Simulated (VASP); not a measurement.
# SrMg (Fm-3m) in VASP: single point with PBEsol

Aim: the single point of SrMg with PBEsol.

Everything below comes from runs of VASP 6.6.1. Logs are shortened: lines on timing, memory, paths and dates and some standing lists are left out, and cuts for length are marked.

## Step 1: The crystal as given

It takes space group Fm-3m (No. 225, cubic). Conventional cell: a = 6.999 Å, b = 6.999 Å, c = 6.999 Å, α = 90.00°, β = 90.00°, γ = 90.00°. Sr (site symmetry m-3m) is surrounded by 6 Mg at 3.50 Å. Mg (site symmetry m-3m) has 6 Sr at 3.50 Å as nearest neighbours.

The cell comes from a database or a generator and needn't be the stable form of this composition.

## Step 2: Single point, PBEsol

Input file INCAR:

```
  PREC = Accurate
  ENCUT = 520
  EDIFF = 1E-7
  ISMEAR = 0
  SIGMA = 0.1
  LREAL = F
  LASPH = T
  NELM = 100
  ALGO = Normal
  ISIF = 2
  LWAVE = F
  LCHARG = T
  GGA = PS
  LELF = T
  LVHAR = T
  NBANDS = 13
```

Input file KPOINTS:

```
regular mesh
0
Gamma
  6 6 6
```

Input file POSCAR:

```
SrMg
1.0
    0.0000000000      3.4995140000      3.4995140000
    3.4995140000      0.0000000000      3.4995140000
    3.4995140000      3.4995140000      0.0000000000
Sr Mg
1 1
Direct
    0.5000000000      0.5000000000      0.5000000000
    0.0000000000      0.0000000000      0.0000000000
```

Potentials or basis: VASP PAW PBE potentials, release 64 (Sr_sv, Mg).

Started as:

```sh
$ cat potpaw_PBE.64/Sr_sv/POTCAR potpaw_PBE.64/Mg/POTCAR > POTCAR
$ mpirun -np 1 vasp_std > vasp.out
```

OUTCAR:

```text
PREC = Accurate
   ENCUT = 520
   EDIFF = 1E-7
   ISMEAR = 0
   LREAL = F
   LASPH = T
   NELM = 100
   ISIF = 2
   GGA = PS

 ion  position               nearest neighbor table
   1  0.500  0.500  0.500-   2 3.50   2 3.50   2 3.50   2 3.50   2 3.50   2 3.50
   2  0.000  0.000  0.000-   1 3.50   1 3.50   1 3.50   1 3.50   1 3.50   1 3.50

  LATTYP: Found a face centered cubic cell.
 ALAT       =     6.9990280000

  Lattice vectors:

 A1 = (   0.0000000000,   3.4995140000,   3.4995140000)
 A2 = (   3.4995140000,   0.0000000000,   3.4995140000)
 A3 = (   3.4995140000,   3.4995140000,   0.0000000000)

Analysis of symmetry for initial positions (statically):
=====================================================================
 Subroutine PRICEL returns:
 Original cell was already a primitive cell.

 Routine SETGRP: Setting up the symmetry group for a
 face centered cubic supercell.

 Subroutine GETGRP returns: Found 48 space group operations
 (whereof 48 operations were pure point group operations)
 out of a pool of 48 trial point group operations.

The static configuration has the point symmetry O_h .

Analysis of symmetry for dynamics (positions and initial velocities):
=====================================================================
 Subroutine PRICEL returns:
 Original cell was already a primitive cell.

 Routine SETGRP: Setting up the symmetry group for a
 face centered cubic supercell.

 Subroutine GETGRP returns: Found 48 space group operations
 (whereof 48 operations were pure point group operations)
 out of a pool of 48 trial point group operations.

The dynamic configuration has the point symmetry O_h .

 Subroutine INISYM returns: Found 48 space group operations
 (whereof 48 operations are pure point group operations),
 and found     1 'primitive' translations

----------------------------------------------------------------------------------------

                                     Primitive cell

  volume of cell :      85.7143

  direct lattice vectors                    reciprocal lattice vectors
     0.000000000  3.499514000  3.499514000    -0.142876982  0.142876982  0.142876982
     3.499514000  0.000000000  3.499514000     0.142876982 -0.142876982  0.142876982
     3.499514000  3.499514000  0.000000000     0.142876982  0.142876982 -0.142876982

  length of vectors
     4.949060161  4.949060161  4.949060161     0.247470193  0.247470193  0.247470193

  position of ions in fractional coordinates (direct lattice)
     0.500000000  0.500000000  0.500000000
     0.000000000  0.000000000  0.000000000

  ion indices of the primitive-cell ions
   primitive index   ion index
                 1           1
                 2           2

----------------------------------------------------------------------------------------

 KPOINTS: regular mesh

Automatic generation of k-mesh.
 Grid dimensions read from file:
 generate k-points for:    6    6    6

 Generating k-lattice:

  Cartesian coordinates                     Fractional coordinates (reciprocal lattice)
    -0.023812830  0.023812830  0.023812830     0.166666667  0.000000000  0.000000000
     0.023812830 -0.023812830  0.023812830     0.000000000  0.166666667  0.000000000
     0.023812830  0.023812830 -0.023812830     0.000000000  0.000000000  0.166666667

  Length of vectors
     0.041245032  0.041245032  0.041245032

  Shift w.r.t. Gamma in fractional coordinates (k-lattice)
     0.000000000  0.000000000  0.000000000

 Subroutine IBZKPT returns following result:
 ===========================================

 Found     16 irreducible k-points:

 Following reciprocal coordinates:
            Coordinates               Weight
  0.000000  0.000000  0.000000      1.000000
  0.166667  0.000000  0.000000      8.000000
  0.333333  0.000000  0.000000      8.000000
  0.500000  0.000000  0.000000      4.000000
  0.166667  0.166667  0.000000      6.000000
  0.333333  0.166667  0.000000     24.000000
[... 8 lines left out ...]
 -0.333333  0.333333  0.166667     24.000000
 -0.333333  0.500000  0.166667     12.000000
   k-points           NKPTS =     16   k-points in BZ     NKDIM =     16   number of bands    NBANDS=     13
   number of dos      NEDOS =    301   number of ions     NIONS =      2
   total plane-waves  NPLWV =  64000
   dimension x,y,z NGX =    40 NGY =   40 NGZ =   40
   dimension x,y,z NGXF=    80 NGYF=   80 NGZF=   80
   ions per type =               1   1
   NGX,Y,Z   is equivalent  to a cutoff of  13.44, 13.44, 13.44 a.u.
   NGXF,Y,Z  is equivalent  to a cutoff of  26.87, 26.87, 26.87 a.u.
 SYSTEM =  unknown system
   PREC   = accura    normal or accurate (medium, high low for compatibility)
   ISTART =      0    job   : 0-new  1-cont  2-samecut
   ICHARG =      2    charge: 1-file 2-atom 10-const
   ISPIN  =      1    spin polarized calculation?
   LNONCOLLINEAR =      F non collinear calculations
   LSORBIT =      F    spin-orbit coupling
   LASPH  =      T    aspherical Exc in radial PAW
   ENCUT  =  520.0 eV  38.22 Ry    6.18 a.u.   9.20  9.20  9.20*2*pi/ulx,y,z
   NELM   =    100;   NELMIN=  2; NELMDL= -5     # of ELM steps
   EDIFF  = 0.1E-06   stopping-criterion for ELM
   LREAL  =      F    real-space projection
   EDIFFG = 0.1E-05   stopping-criterion for IOM
   NSW    =      0    number of steps for IOM
   IBRION =     -1    ionic relax: 0-MD 1-quasi-New 2-CG
   NFREE  =      0    steps in history (QN), initial steepest desc. (CG)
   ISIF   =      2    stress and relaxation
   ISYM   =      2    0-nonsym 1-usesym 2-fastsym
   POTIM  = 0.5000    time-step for ionic-motion
   TEBEG  =    0.0;   TEEND  =   0.0 temperature during run
   PSTRESS=    0.0 pullay stress
   NELECT =      12.0000    total number of electrons
   NUPDOWN=      -1.0000    fix difference up-down
   EMIN   =  10.00;   EMAX   =-10.00  energy-range for DOS
   EFERMI =   0.00;   METHOD = LEGACY
   ISMEAR =     0;   SIGMA  =   0.10  broadening in eV -4-tet -1-fermi 0-gaus
   EFERMI_NEDOS =   21; number of points for ismear=-14 and -15
   IALGO  =     38    algorithm
   IMIX   =      4    mixing-type and parameters
     AMIX     =   0.40;   BMIX     =  1.00
     AMIX_MAG =   1.60;   BMIX_MAG =  1.00
  volume/ion in A,a.u.               =      42.86       289.21
  Fermi-wavevector in a.u.,A,eV,Ry     =   0.850062  1.606385  9.831654  0.722606
  Thomas-Fermi vector in A             =   1.965981
   LORBIT       =      0    0 simple, 1 ext, 2 COOP (PROOUT), +10 PAW based schemes
   GGA     = PS    functional components
   LHFCALC =     F    Hartree Fock is set to
   AEXX    =    0.0000 exact exchange contribution
   IVDW    =     0    specifies the selected vdW correction
   LEPSILON=     F    determine dielectric tensor
   LRPA    =     F    only Hartree local field effects (RPA)
 non-spin polarized calculation
 Gauss-broadening in eV      SIGMA  =   0.10
  energy-cutoff  :      520.00
  volume of cell :       85.71
 maximum number of plane-waves:      2332
 NGX is ok and might be reduce to    40
   NGX = 19   NGY = 19   NGZ = 19

 number of electron      12.0000000 magnetization

 Free energy of the ion-electron system (eV)
  ---------------------------------------------------
  ext. energy  EPLUGINS =         0.00000000
  ---------------------------------------------------
  free energy    TOTEN  =        -3.06894157 eV

  energy without entropy =       -3.05349753  energy(sigma->0) =       -3.06121955

 E-fermi :   1.2341     XC(G=0):  -7.4912

 val. band max:        1.1748734655   @ k =  -0.3333   0.5000   0.1667
 cond. band min:       1.2857192525   @ k =   0.3333   0.1667   0.0000
 fundamental gap:      0.1108457870
 Fermi energy:         1.2340659872

 k-point     1 :       0.0000    0.0000    0.0000
  band No.  band energies     occupation
      1     -35.0871      2.00000
      2     -17.0760      2.00000
      3     -17.0760      2.00000
      4     -17.0760      2.00000
      5      -3.2399      2.00000
      6       3.1220      0.00000
      7       3.1220      0.00000
      8       3.1220      0.00000
      9       3.8013      0.00000
     10       3.8013      0.00000
     11       4.9503      0.00000
     12       4.9503      0.00000
     13       4.9503      0.00000

 k-point     2 :       0.1667    0.0000    0.0000
  band No.  band energies     occupation
      1     -35.0867      2.00000
      2     -17.0877      2.00000
      3     -17.0776      2.00000
      4     -17.0776      2.00000
      5      -2.9486      2.00000
      6       2.2804      0.00000
      7       2.9394      0.00000
      8       2.9394      0.00000
      9       3.6067      0.00000
     10       3.6067      0.00000
     11       4.6189      0.00000
     12       5.8895      0.00000
     13       5.8895      0.00000

 k-point     3 :       0.3333    0.0000    0.0000
  band No.  band energies     occupation
      1     -35.0858      2.00000
      2     -17.1110      2.00000
      3     -17.0808      2.00000
      4     -17.0808      2.00000
      5      -2.1204      2.00000
      6       0.7245      2.00000
      7       2.3716      0.00000
      8       2.3716      0.00000
      9       4.2773      0.00000
     10       4.2773      0.00000
     11       4.4996      0.00000
     12       6.3846      0.00000
     13       6.8346      0.00000

 k-point     4 :       0.5000    0.0000    0.0000
  band No.  band energies     occupation
      1     -35.0854      2.00000
      2     -17.1226      2.00000
      3     -17.0825      2.00000
      4     -17.0825      2.00000
      5      -1.0695      2.00000
      6      -0.5964      2.00000
      7       2.1545      0.00000
      8       2.1545      0.00000
      9       4.9384      0.00000
     10       5.0083      0.00000
     11       5.0083      0.00000
     12       5.2077      0.00000
     13       6.2394      0.00000

 k-point     5 :       0.1667    0.1667    0.0000
  band No.  band energies     occupation
      1     -35.0865      2.00000
      2     -17.0872      2.00000
      3     -17.0803      2.00000
      4     -17.0803      2.00000
      5      -2.8586      2.00000
      6       2.4374      0.00000
      7       2.6281      0.00000
      8       2.9532      0.00000
      9       2.9532      0.00000
     10       3.9679      0.00000
     11       5.5035      0.00000
     12       5.5035      0.00000
     13       5.5621      0.00000
[... 129 lines left out ...]
 k-point    14 :       0.5000    0.3333    0.1667
  band No.  band energies     occupation
      1     -35.0853      2.00000
      2     -17.1102      2.00000
      3     -17.0947      2.00000
      4     -17.0865      2.00000
      5      -1.5446      2.00000
      6       0.8028      2.00000
      7       1.3585      0.07835
      8       2.2447      0.00000
      9       3.8234      0.00000
     10       4.4371      0.00000
     11       5.0594      0.00000
     12       5.7296      0.00000
     13       6.5208      0.00000

 k-point    15 :      -0.3333    0.3333    0.1667
  band No.  band energies     occupation
      1     -35.0850      2.00000
      2     -17.1118      2.00000
      3     -17.1000      2.00000
      4     -17.0892      2.00000
      5      -0.8987      2.00000
      6       0.2110      2.00000
      7       1.1646      1.67403
      8       1.9914      0.00000
      9       3.8874      0.00000
     10       4.6290      0.00000
     11       5.0126      0.00000
     12       5.7708      0.00000
     13       6.0876      0.00000

 k-point    16 :      -0.3333    0.5000    0.1667
  band No.  band energies     occupation
      1     -35.0849      2.00000
      2     -17.1120      2.00000
      3     -17.0995      2.00000
      4     -17.0937      2.00000
      5      -0.9315      2.00000
      6       0.7038      2.00000
      7       1.1749      1.59747
      8       1.6304      0.00000
      9       3.9067      0.00000
     10       4.2487      0.00000
     11       5.1131      0.00000
     12       5.4605      0.00000
     13       5.6865      0.00000

------------------------ aborting loop because EDIFF is reached ----------------------------------------

  FORCE on cell =-STRESS in cart. coord.  units (eV):
  Direction    XX          YY          ZZ          XY          YZ          ZX
  --------------------------------------------------------------------------------------
  -------------------------------------------------------------------------------------
  Total       -0.2996543     -0.2996543     -0.2996543     -0.0000000      0.0000000      0.0000000
  in kB       -5.6011591     -5.6011591     -5.6011591     -0.0000000      0.0000000      0.0000000
  external PRESSURE =      -5.6011591 kB  Pullay stress =       0.0000000 kB

 VOLUME and BASIS-vectors are now :
 -----------------------------------------------------------------------------
  energy-cutoff  :      520.00
  volume of cell :       85.71
      direct lattice vectors                 reciprocal lattice vectors
     0.000000000  3.499514000  3.499514000    -0.142876982  0.142876982  0.142876982
     3.499514000  0.000000000  3.499514000     0.142876982 -0.142876982  0.142876982
     3.499514000  3.499514000  0.000000000     0.142876982  0.142876982 -0.142876982

 POSITION                                       TOTAL-FORCE (eV/Angst)
 -----------------------------------------------------------------------------------
      3.49951      3.49951      3.49951         0.000000     -0.000000     -0.000000
      0.00000      0.00000      0.00000        -0.000000      0.000000      0.000000
 -----------------------------------------------------------------------------------
    total drift:                               -0.000000     -0.000000      0.000000

  FREE ENERGIE OF THE ION-ELECTRON SYSTEM (eV)
  ---------------------------------------------------
  free  energy   TOTEN  =        -3.0689415668 eV

  energy  without entropy=       -3.0534975328  energy(sigma->0) =       -3.06121955
```

It took 20 s on 1 thread of Intel Xeon 6975P-C (Granite Rapids), shared host; peak memory 0.23 GiB.

What came out:

```yaml
Free_energy: -3.0689 eV
Pressure: -0.6 GPa
Band_gap_on_the_k_mesh: none (metal or under the smearing width)
```

Levels at points of the mesh, in eV from the Fermi level:
```
           k point  band 4  band 5  band 6  band 7  band 8  band 9
(0.00, 0.00, 0.00)  -18.31   -4.47    1.89    1.89    1.89    2.57
(0.50, 0.00, 0.00)  -18.32   -2.30   -1.83    0.92    0.92    3.70
(0.50, 0.50, 0.00)  -18.33   -2.42   -0.68    0.46    1.74    1.74
```

Caveat: the PAW data sets were made with another functional, which shifts forces and pressure a little.
